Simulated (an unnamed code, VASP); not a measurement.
# BaTiO3: VASP beside the unnamed code

One calculation is typed for both programs; each brings its own data sets and cutoff. How far apart do they land?

Method: plane waves, with VASP 6.6.1 beside it; relaxation of cell and atoms at LDA, DFT+U, in the unnamed code.

## Step 1: The structure

The structure is tetragonal, space group P4mm (No. 99). The conventional cell has a = 3.990 Å, b = 3.990 Å, c = 4.023 Å, α = 90.00°, β = 90.00°, γ = 90.00°. Nearest to Ba lie 12 O at 2.80 to 2.87 Å. Nearest to Ti lie 6 O at 1.84 to 2.18 Å. O has 2 Ti at 2.00 Å and 4 Ba at 2.80 to 2.87 Å nearest. O has 2 Ti at 1.84 to 2.18 Å and 4 Ba at 2.82 Å nearest. Farther neighbours and most contacts between anions are not listed.

Coordinates:

```
Ba Ti O
1.0
     3.99048    0.00000    0.00000
     0.00000    3.99048    0.00000
     0.00000    0.00000    4.02303
Ba Ti O
1 1 3
Direct
  0.00000 0.00000 0.00000
  0.50000 0.50000 0.52200
  0.00000 0.50000 0.48800
  0.50000 0.00000 0.48800
  0.50000 0.50000 0.97900
```

## Step 2: VASP: relaxation of cell and atoms, LDA, DFT+U

The relaxed volume is the usual yardstick between codes: its relative difference is about their pressure difference at one cell divided by the bulk modulus.

Lines of VASP's logs that name or quote its potential files are left out.

Input file INCAR:

```
SYSTEM = BaTiO3
PREC = Accurate
ENCUT = 520
EDIFF = 1E-07
NELM = 100
ISMEAR = 0
SIGMA = 0.03
LREAL = .FALSE.
ALGO = Normal
GGA = CA
NBANDS = 29
ISPIN = 2
MAGMOM = 0 1 0 0 0
LDAU = .TRUE.
LDAUTYPE = 2
LDAUL = -1 2 -1
LDAUU = 0 4 0
LDAUJ = 0 0 0
LDAUPRINT = 1
LASPH = .TRUE.
LMAXMIX = 4
LORBIT = 11
LWAVE = .FALSE.
LCHARG = .FALSE.
KPAR = 8
IBRION = 2
NSW = 50
ISIF = 3
EDIFFG = -0.002
```

Input file POSCAR:

```
BaTiO3
1.0
    3.9904800000      0.0000000000      0.0000000000
    0.0000000000      3.9904800000      0.0000000000
    0.0000000000      0.0000000000      4.0230300000
Ba Ti O
1 1 3
Direct
    0.0000000000      0.0000000000      0.0000000000
    0.5000000000      0.5000000000      0.5220000000
    0.0000000000      0.5000000000      0.4880000000
    0.5000000000      0.0000000000      0.4880000000
    0.5000000000      0.5000000000      0.9790000000
```

Input file KPOINTS:

```
Automatic mesh
0
Gamma
6 6 6
0 0 0
```

PAW data sets: Ba_sv, Ti_sv and O (LDA family, release 64).

Run with:

```bash
$ mpirun -np 8 vasp_std
```

Numbers of over 12 decimals in the logs are rounded to 6 here.

Output:

```text
[banner, memory and clock lines left out]
running    8 mpi-ranks, on    1 nodes
 distrk:  each k-point on    1 cores,    8 groups
 distr:  one band on    1 cores,    1 groups

 POSCAR found type information on POSCAR BaTiO
 POSCAR found :  3 types and       5 ions
|                                                                             |
|           W    W    AA    RRRRR   N    N  II  N    N   GGGG   !!!           |
|           W    W   A  A   R    R  NN   N  II  NN   N  G    G  !!!           |
|           W    W  A    A  R    R  N N  N  II  N N  N  G       !!!           |
|           W WW W  AAAAAA  RRRRR   N  N N  II  N  N N  G  GGG   !            |
|           WW  WW  A    A  R   R   N   NN  II  N   NN  G    G                |
|           W    W  A    A  R    R  N    N  II  N    N   GGGG   !!!           |
|                                                                             |
|     For optimal performance we recommend to set                             |
|       NCORE = 2 up to number-of-cores-per-socket                            |
|     NCORE specifies how many cores store one orbital (NPAR=cpu/NCORE).      |
|     This setting can greatly improve the performance of VASP for DFT.       |
|     The default, NCORE=1 might be grossly inefficient on modern             |
|     multi-core architectures or massively parallel machines. Do your        |
|     Unfortunately you need to use the default for GW and RPA                |
|     calculations (for HF NCORE is supported but not extensively tested      |
|     yet).                                                                   |
|                                                                             |

 LDA part: xc-table for (Slater(with rela. corr.)+CA(PZ))
 , standard interpolation
 POSCAR, INCAR and KPOINTS ok, starting setup
 FFT: planning ... GRIDC
 FFT: planning ... GRID_SOFT
 FFT: planning ... GRID
 WAVECAR not read
 entering main loop
       N       E                     dE             d eps       ncg     rms          rms(c)
DAV:   1     0.426783457837E+03    0.42678E+03   -0.20418E+04  4640   0.147E+03
DAV:   2    -0.899886425326E+01   -0.43578E+03   -0.41529E+03  5297   0.418E+02
DAV:   3    -0.506987540630E+02   -0.41700E+02   -0.41315E+02  6607   0.127E+02
DAV:   4    -0.526190087622E+02   -0.19203E+01   -0.19158E+01  6877   0.233E+01
DAV:   5    -0.526749128778E+02   -0.55904E-01   -0.55897E-01  6154   0.314E+00    0.240E+01
DAV:   6    -0.414199085616E+02    0.11255E+02   -0.50526E+01  6509   0.658E+01    0.942E+00
DAV:   7    -0.414534074084E+02   -0.33499E-01   -0.69193E+00  5777   0.165E+01    0.592E+00
DAV:   8    -0.413853693441E+02    0.68038E-01   -0.12922E+00  5827   0.998E+00    0.236E+00
DAV:   9    -0.413503723307E+02    0.34997E-01   -0.19687E-01  5473   0.416E+00    0.101E+00
DAV:  10    -0.413507241426E+02   -0.35181E-03   -0.62083E-02  5543   0.160E+00    0.763E-01
DAV:  11    -0.413437101608E+02    0.70140E-02   -0.21162E-02  5693   0.139E+00    0.966E-02
DAV:  12    -0.413437452849E+02   -0.35124E-04   -0.13526E-03  5582   0.229E-01    0.547E-02
DAV:  13    -0.413437317616E+02    0.13523E-04   -0.75915E-05  5794   0.689E-02    0.261E-02
DAV:  14    -0.413437411247E+02   -0.93631E-05   -0.50422E-05  6492   0.585E-02    0.169E-02
DAV:  15    -0.413437398740E+02    0.12508E-05   -0.14927E-05  6063   0.320E-02    0.327E-03
DAV:  16    -0.413437397958E+02    0.78225E-07   -0.73753E-07  5588   0.678E-03
   1 F= -.41343740E+02 E0= -.41343740E+02  d E =-.413437E+02  mag=     0.0000
[... from here on, the cycles between the ionic steps are left out ...]
   9 F= -.41408270E+02 E0= -.41408270E+02  d E =-.237699E-02  mag=     0.0000
  10 F= -.41408270E+02 E0= -.41408270E+02  d E =-.237666E-02  mag=    -0.0000
  11 F= -.41408303E+02 E0= -.41408303E+02  d E =-.325780E-04  mag=     0.0000
  12 F= -.41408307E+02 E0= -.41408307E+02  d E =-.367860E-04  mag=     0.0000
  13 F= -.41408313E+02 E0= -.41408313E+02  d E =-.633247E-05  mag=     0.0000
  14 F= -.41408319E+02 E0= -.41408319E+02  d E =-.117367E-04  mag=     0.0000
  15 F= -.41408319E+02 E0= -.41408319E+02  d E =-.117039E-04  mag=     0.0000
  16 F= -.41408319E+02 E0= -.41408319E+02  d E =-.117907E-04  mag=     0.0000
  17 F= -.41408319E+02 E0= -.41408319E+02  d E =-.118134E-04  mag=    -0.0000
  18 F= -.41408320E+02 E0= -.41408320E+02  d E =-.110555E-05  mag=     0.0000
  19 F= -.41408320E+02 E0= -.41408320E+02  d E =-.133128E-05  mag=     0.0000
  20 F= -.41408321E+02 E0= -.41408321E+02  d E =-.748665E-06  mag=    -0.0000
 trial-energy change:   -0.000001  1 .order   -0.000001   -0.000001   -0.000001
 step:   1.5221(harm=  1.5221)  dis= 0.00038  next Energy=   -41.408321 (dE=-0.108E-05)
 bond charge predicted
       N       E                     dE             d eps       ncg     rms          rms(c)
DAV:   1    -0.414083205210E+02    0.19886E-06   -0.24029E-04  5530   0.183E-01    0.945E-03
DAV:   2    -0.414083208350E+02   -0.31407E-06   -0.18643E-05  4752   0.289E-02    0.379E-03
DAV:   3    -0.414083206634E+02    0.17167E-06   -0.16942E-06  6444   0.731E-03    0.102E-03
DAV:   4    -0.414083206726E+02   -0.92632E-08   -0.14185E-07  3440   0.224E-03
  21 F= -.41408321E+02 E0= -.41408321E+02  d E =-.709255E-06  mag=    -0.0000
 curvature:  -1.49 expect dE=-0.975E-06 dE for cont linesearch -0.159E-07
 trial: gam= 0.40458 g(F)=  0.264E-06 g(S)=  0.391E-06 ort =-0.172E-06 (trialstep = 0.961E+00)
 search vector abs. value=  0.971E-06
 reached required accuracy - stopping structural energy minimisation
```

Parts of OUTCAR (step 2):

```text
ion  position               nearest neighbor table
   1  0.000  0.000  0.000-   3 2.80   4 2.80   3 2.80   4 2.80   5 2.82   5 2.82   5 2.82   5 2.82
                             3 2.87   4 2.87   4 2.87   3 2.87   2 3.41   2 3.41   2 3.41   2 3.41
   2  0.500  0.500  0.522-   5 1.84   4 2.00   3 2.00   4 2.00   3 2.00   5 2.18   1 3.41   1 3.41
                             1 3.41   1 3.41   1 3.52   1 3.52   1 3.52   1 3.52
   3  0.000  0.500  0.488-   2 2.00   2 2.00   1 2.80   1 2.80   1 2.87   1 2.87
   4  0.500  0.000  0.488-   2 2.00   2 2.00   1 2.80   1 2.80   1 2.87   1 2.87
   5  0.500  0.500  0.979-   2 1.84   2 2.18   1 2.82   1 2.82   1 2.82   1 2.82

  LATTYP: Found a simple tetragonal cell.
 ALAT       =     3.9904800000
 C/A-ratio  =     1.0081569135

 Subroutine GETGRP returns: Found  8 space group operations
 (whereof  8 operations were pure point group operations)

The static configuration has the point symmetry C_4v.

 Found     40 irreducible k-points:

   k-points           NKPTS =     40   k-points in BZ     NKDIM =     40   number of bands    NBANDS=     29

   dimension x,y,z NGX =    30 NGY =   30 NGZ =   30
   dimension x,y,z NGXF=    60 NGYF=   60 NGZF=   60

   ENCUT  =  520.0 eV  38.22 Ry    6.18 a.u.   7.42  7.42  7.48*2*pi/ulx,y,z

   NELECT =      40.0000    total number of electrons

 k-points in reciprocal lattice and weights: Automatic mesh
   0.00000000  0.00000000  0.00000000       0.005
   0.16666667  0.00000000  0.00000000       0.019
   0.33333333  0.00000000  0.00000000       0.019
   0.50000000  0.00000000  0.00000000       0.009
   0.16666667  0.16666667  0.00000000       0.019
   0.33333333  0.16666667  0.00000000       0.037
   0.50000000  0.16666667  0.00000000       0.019
   0.33333333  0.33333333  0.00000000       0.019
   0.50000000  0.33333333  0.00000000       0.019
[...]
0.50000000  0.33333333  0.50000000       0.019
   0.50000000  0.50000000  0.50000000       0.005

atom =   2  type =  2  l = 2

 onsite density matrix

spin component  1

  0.1081  0.0000  0.0000 -0.0000 -0.0000
  0.0000  0.1082 -0.0000 -0.0000  0.0000
  0.0000 -0.0000  0.2431  0.0000  0.0000
 -0.0000 -0.0000  0.0000  0.1082  0.0000
 -0.0000  0.0000  0.0000  0.0000  0.2430

spin component  2

  0.1081  0.0000 -0.0000 -0.0000 -0.0000
  0.0000  0.1082 -0.0000  0.0000  0.0000
 -0.0000 -0.0000  0.2431  0.0000  0.0000
 -0.0000  0.0000  0.0000  0.1082 -0.0000
 -0.0000  0.0000  0.0000 -0.0000  0.2430

 occupancies and eigenvectors

  o =  0.1081  v =  1.0000  0.0000  0.0000  0.0000  0.0000  0.0000  0.0000  0.0000  0.0000  0.0000      0.0000  0.0000  0.0000  0.0000  0.0000  0.0000  0.0000  0.0000  0.0000  0.0000
  o =  0.1081  v =  0.0000  0.0000  0.0000  0.0000  0.0000  1.0000  0.0000  0.0000  0.0000  0.0000      0.0000  0.0000  0.0000  0.0000  0.0000  0.0000  0.0000  0.0000  0.0000  0.0000
  o =  0.1082  v =  0.0000  0.0000  0.0000  0.0000  0.0000  0.0000 -0.6127  0.0000  0.7903  0.0000      0.0000  0.0000  0.0000  0.0000  0.0000  0.0000  0.0000  0.0000  0.0000  0.0000
  o =  0.1082  v =  0.0000  0.0000  0.0000  0.0000  0.0000  0.0000 -0.7903  0.0000 -0.6127  0.0000      0.0000  0.0000  0.0000  0.0000  0.0000  0.0000  0.0000  0.0000  0.0000  0.0000
  o =  0.1082  v =  0.0000  0.9993  0.0000  0.0365  0.0000  0.0000  0.0000  0.0000  0.0000  0.0000      0.0000  0.0000  0.0000  0.0000  0.0000  0.0000  0.0000  0.0000  0.0000  0.0000
  o =  0.1082  v =  0.0000 -0.0365  0.0000  0.9993  0.0000  0.0000  0.0000  0.0000  0.0000  0.0000      0.0000  0.0000  0.0000  0.0000  0.0000  0.0000  0.0000  0.0000  0.0000  0.0000
  o =  0.2430  v =  0.0000  0.0000  0.0000  0.0000 -1.0000  0.0000  0.0000  0.0000  0.0000  0.0000      0.0000  0.0000  0.0000  0.0000  0.0000  0.0000  0.0000  0.0000  0.0000  0.0000
  o =  0.2430  v =  0.0000  0.0000  0.0000  0.0000  0.0000  0.0000 -0.0000 -0.0000  0.0000 -1.0000      0.0000  0.0000  0.0000  0.0000  0.0000  0.0000  0.0000  0.0000  0.0000  0.0000
  o =  0.2431  v =  0.0000  0.0000  0.0000  0.0000  0.0000  0.0000 -0.0000 -1.0000 -0.0000  0.0000      0.0000  0.0000  0.0000  0.0000  0.0000  0.0000  0.0000  0.0000  0.0000  0.0000
  o =  0.2431  v =  0.0000  0.0000 -1.0000 -0.0000 -0.0000  0.0000  0.0000  0.0000  0.0000  0.0000      0.0000  0.0000  0.0000  0.0000  0.0000  0.0000  0.0000  0.0000  0.0000  0.0000

 average (electrostatic) potential at core
       1 -31.8097       2 -77.8685       3 -70.5022       4 -70.5022       5 -70.5027

 E-fermi :   4.1087

 spin component 1
 k-point     1 :       0.0000    0.0000    0.0000
  band No.  band energies     occupation
    ...
     16       2.6636      1.00000
     17       2.6639      1.00000
     18       3.6589      1.00000
     19       3.6589      1.00000
     20       3.6590      1.00000
     21       5.9777      0.00000
     22       5.9778      0.00000
     23       5.9778      0.00000
     24       7.9322      0.00000
     25       7.9326      0.00000
    ...

 k-point     2 :       0.1667    0.0000    0.0000
  band No.  band energies     occupation
    ...
     16       2.3929      1.00000
     17       2.4019      1.00000
     18       3.0281      1.00000
     19       3.4729      1.00000
     20       3.4730      1.00000
     21       6.0266      0.00000
     22       6.5046      0.00000
     23       6.5046      0.00000
     24       7.9375      0.00000
     25       8.6025      0.00000
    ...

 k-point     3 :       0.3333    0.0000    0.0000
  band No.  band energies     occupation
    ...
     16       2.0953      1.00000
     17       2.0953      1.00000
     18       2.1343      1.00000
     19       3.1665      1.00000
     20       3.1665      1.00000
     21       6.1288      0.00000
     22       7.3950      0.00000
     23       7.3950      0.00000
     24       7.9429      0.00000
     25       9.5507      0.00000
    ...

 k-point     4 :       0.5000    0.0000    0.0000
  band No.  band energies     occupation
    ...
     16       1.7750      1.00000
     17       2.0266      1.00000
     18       2.0267      1.00000
     19       3.0273      1.00000
     20       3.0275      1.00000
     21       6.1824      0.00000
     22       7.8063      0.00000
     23       7.8064      0.00000
     24       7.9450      0.00000
     25       9.9253      0.00000
    ...

 k-point     5 :       0.1667    0.1667    0.0000
  band No.  band energies     occupation
    ...
     16       2.1234      1.00000
     17       2.6366      1.00000
     18       2.6908      1.00000
     19       3.2473      1.00000
     20       3.3552      1.00000
     21       6.4749      0.00000
     22       6.5966      0.00000
     23       6.7708      0.00000
     24       8.2609      0.00000
     25       8.9954      0.00000
    ...

 k-point     6 :       0.3333    0.1667    0.0000
  band No.  band energies     occupation
    ...
     16       1.8206      1.00000
     17       2.1863      1.00000
     18       2.6642      1.00000
     19       2.8786      1.00000
     20       3.1491      1.00000
     21       6.6002      0.00000
     22       7.4096      0.00000
     23       7.4547      0.00000
     24       8.3600      0.00000
     25       9.9128      0.00000
    ...

  Total        0.0002438      0.0002438      0.0063587      0.0000000      0.0000000      0.0000000
  in kB        0.0062157      0.0062157      0.1621208      0.0000000      0.0000000      0.0000000
  external PRESSURE =       0.0581841 kB  Pullay stress =       0.0000000 kB

  energy-cutoff  :      520.00
  volume of cell :       62.84
      direct lattice vectors                 reciprocal lattice vectors
     3.975803587  0.000000000  0.000000000     0.251521479  0.000000000  0.000000000
     0.000000000  3.975803587 -0.000000000     0.000000000  0.251521479  0.000000000
     0.000000000 -0.000000000  3.975468488     0.000000000  0.000000000  0.251542681

 POSITION                                       TOTAL-FORCE (eV/Angst)
 -----------------------------------------------------------------------------------
      0.00000     -0.00000      3.95728         0.000000      0.000000     -0.000902
      1.98790      1.98790      1.96934         0.000000     -0.000000      0.000945
      0.00000      1.98790      1.96939         0.000000     -0.000000      0.000778
      1.98790     -0.00000      1.96939         0.000000     -0.000000      0.000778
      1.98790      1.98790      3.95729         0.000000      0.000000     -0.001599
 -----------------------------------------------------------------------------------
    total drift:                                0.000000      0.000000     -0.000835

  FREE ENERGIE OF THE ION-ELECTRON SYSTEM (eV)
  ---------------------------------------------------
  free  energy   TOTEN  =       -41.4083206726 eV

  energy  without entropy=      -41.4083206726  energy(sigma->0) =      -41.40832067

 reached required accuracy - stopping structural energy minimisation

 total charge
# of ion       s       p       d       tot
------------------------------------------
    1        2.007   5.641   0.358   8.006
    2        2.229   6.305   1.594  10.128
    3        1.551   3.473   0.000   5.024
    4        1.551   3.473   0.000   5.024
    5        1.551   3.473   0.000   5.024
--------------------------------------------------
tot          8.888  22.366   1.952  33.206

 magnetization (x)
# of ion       s       p       d       tot
------------------------------------------
    1        0.000   0.000  -0.000  -0.000
    2       -0.000   0.000  -0.000  -0.000
    3        0.000  -0.000   0.000  -0.000
    4        0.000  -0.000   0.000  -0.000
    5        0.000   0.000   0.000   0.000
--------------------------------------------------
tot          0.000   0.000  -0.000   0.000

[... 1 further part left out ...]
```

CONTCAR:

```
BaTiO3
   1.00000000000000
     3.9758035874602649    0.0000000000000000    0.0000000000000000
     0.0000000000000000    3.9758035874602649   -0.0000000000000000
     0.0000000000000000   -0.0000000000000000    3.9754684880254572
  Ba              Ti              O
     1     1     3
Direct
     0.0000000000000000    0.0000000000000000    0.9954254853870883
     0.5000000000000000    0.5000000000000000    0.4953735368286336
     0.0000000000000000    0.5000000000000000    0.4953864911489539
     0.5000000000000000    0.0000000000000000    0.4953864911489539
     0.5000000000000000    0.5000000000000000    0.9954279954863665
```

The moments of the start collapse, so the state is non-magnetic; other starts or orders were not tried.

(Part 1 of 2 ends here.)

[Lines on the potential files, build, host, timing and source positions are cut from VASP's logs without a mark.]

[Logs are printed without paths, hosts, clocks, repeated set-up lines and the standing remarks that a program may print on its own settings, such as how far it seeks lower states.]

[Hosts, paths, dates, database ids (printed as entryN), source tags and the programs' standing remarks are cut or masked in the printed files.]
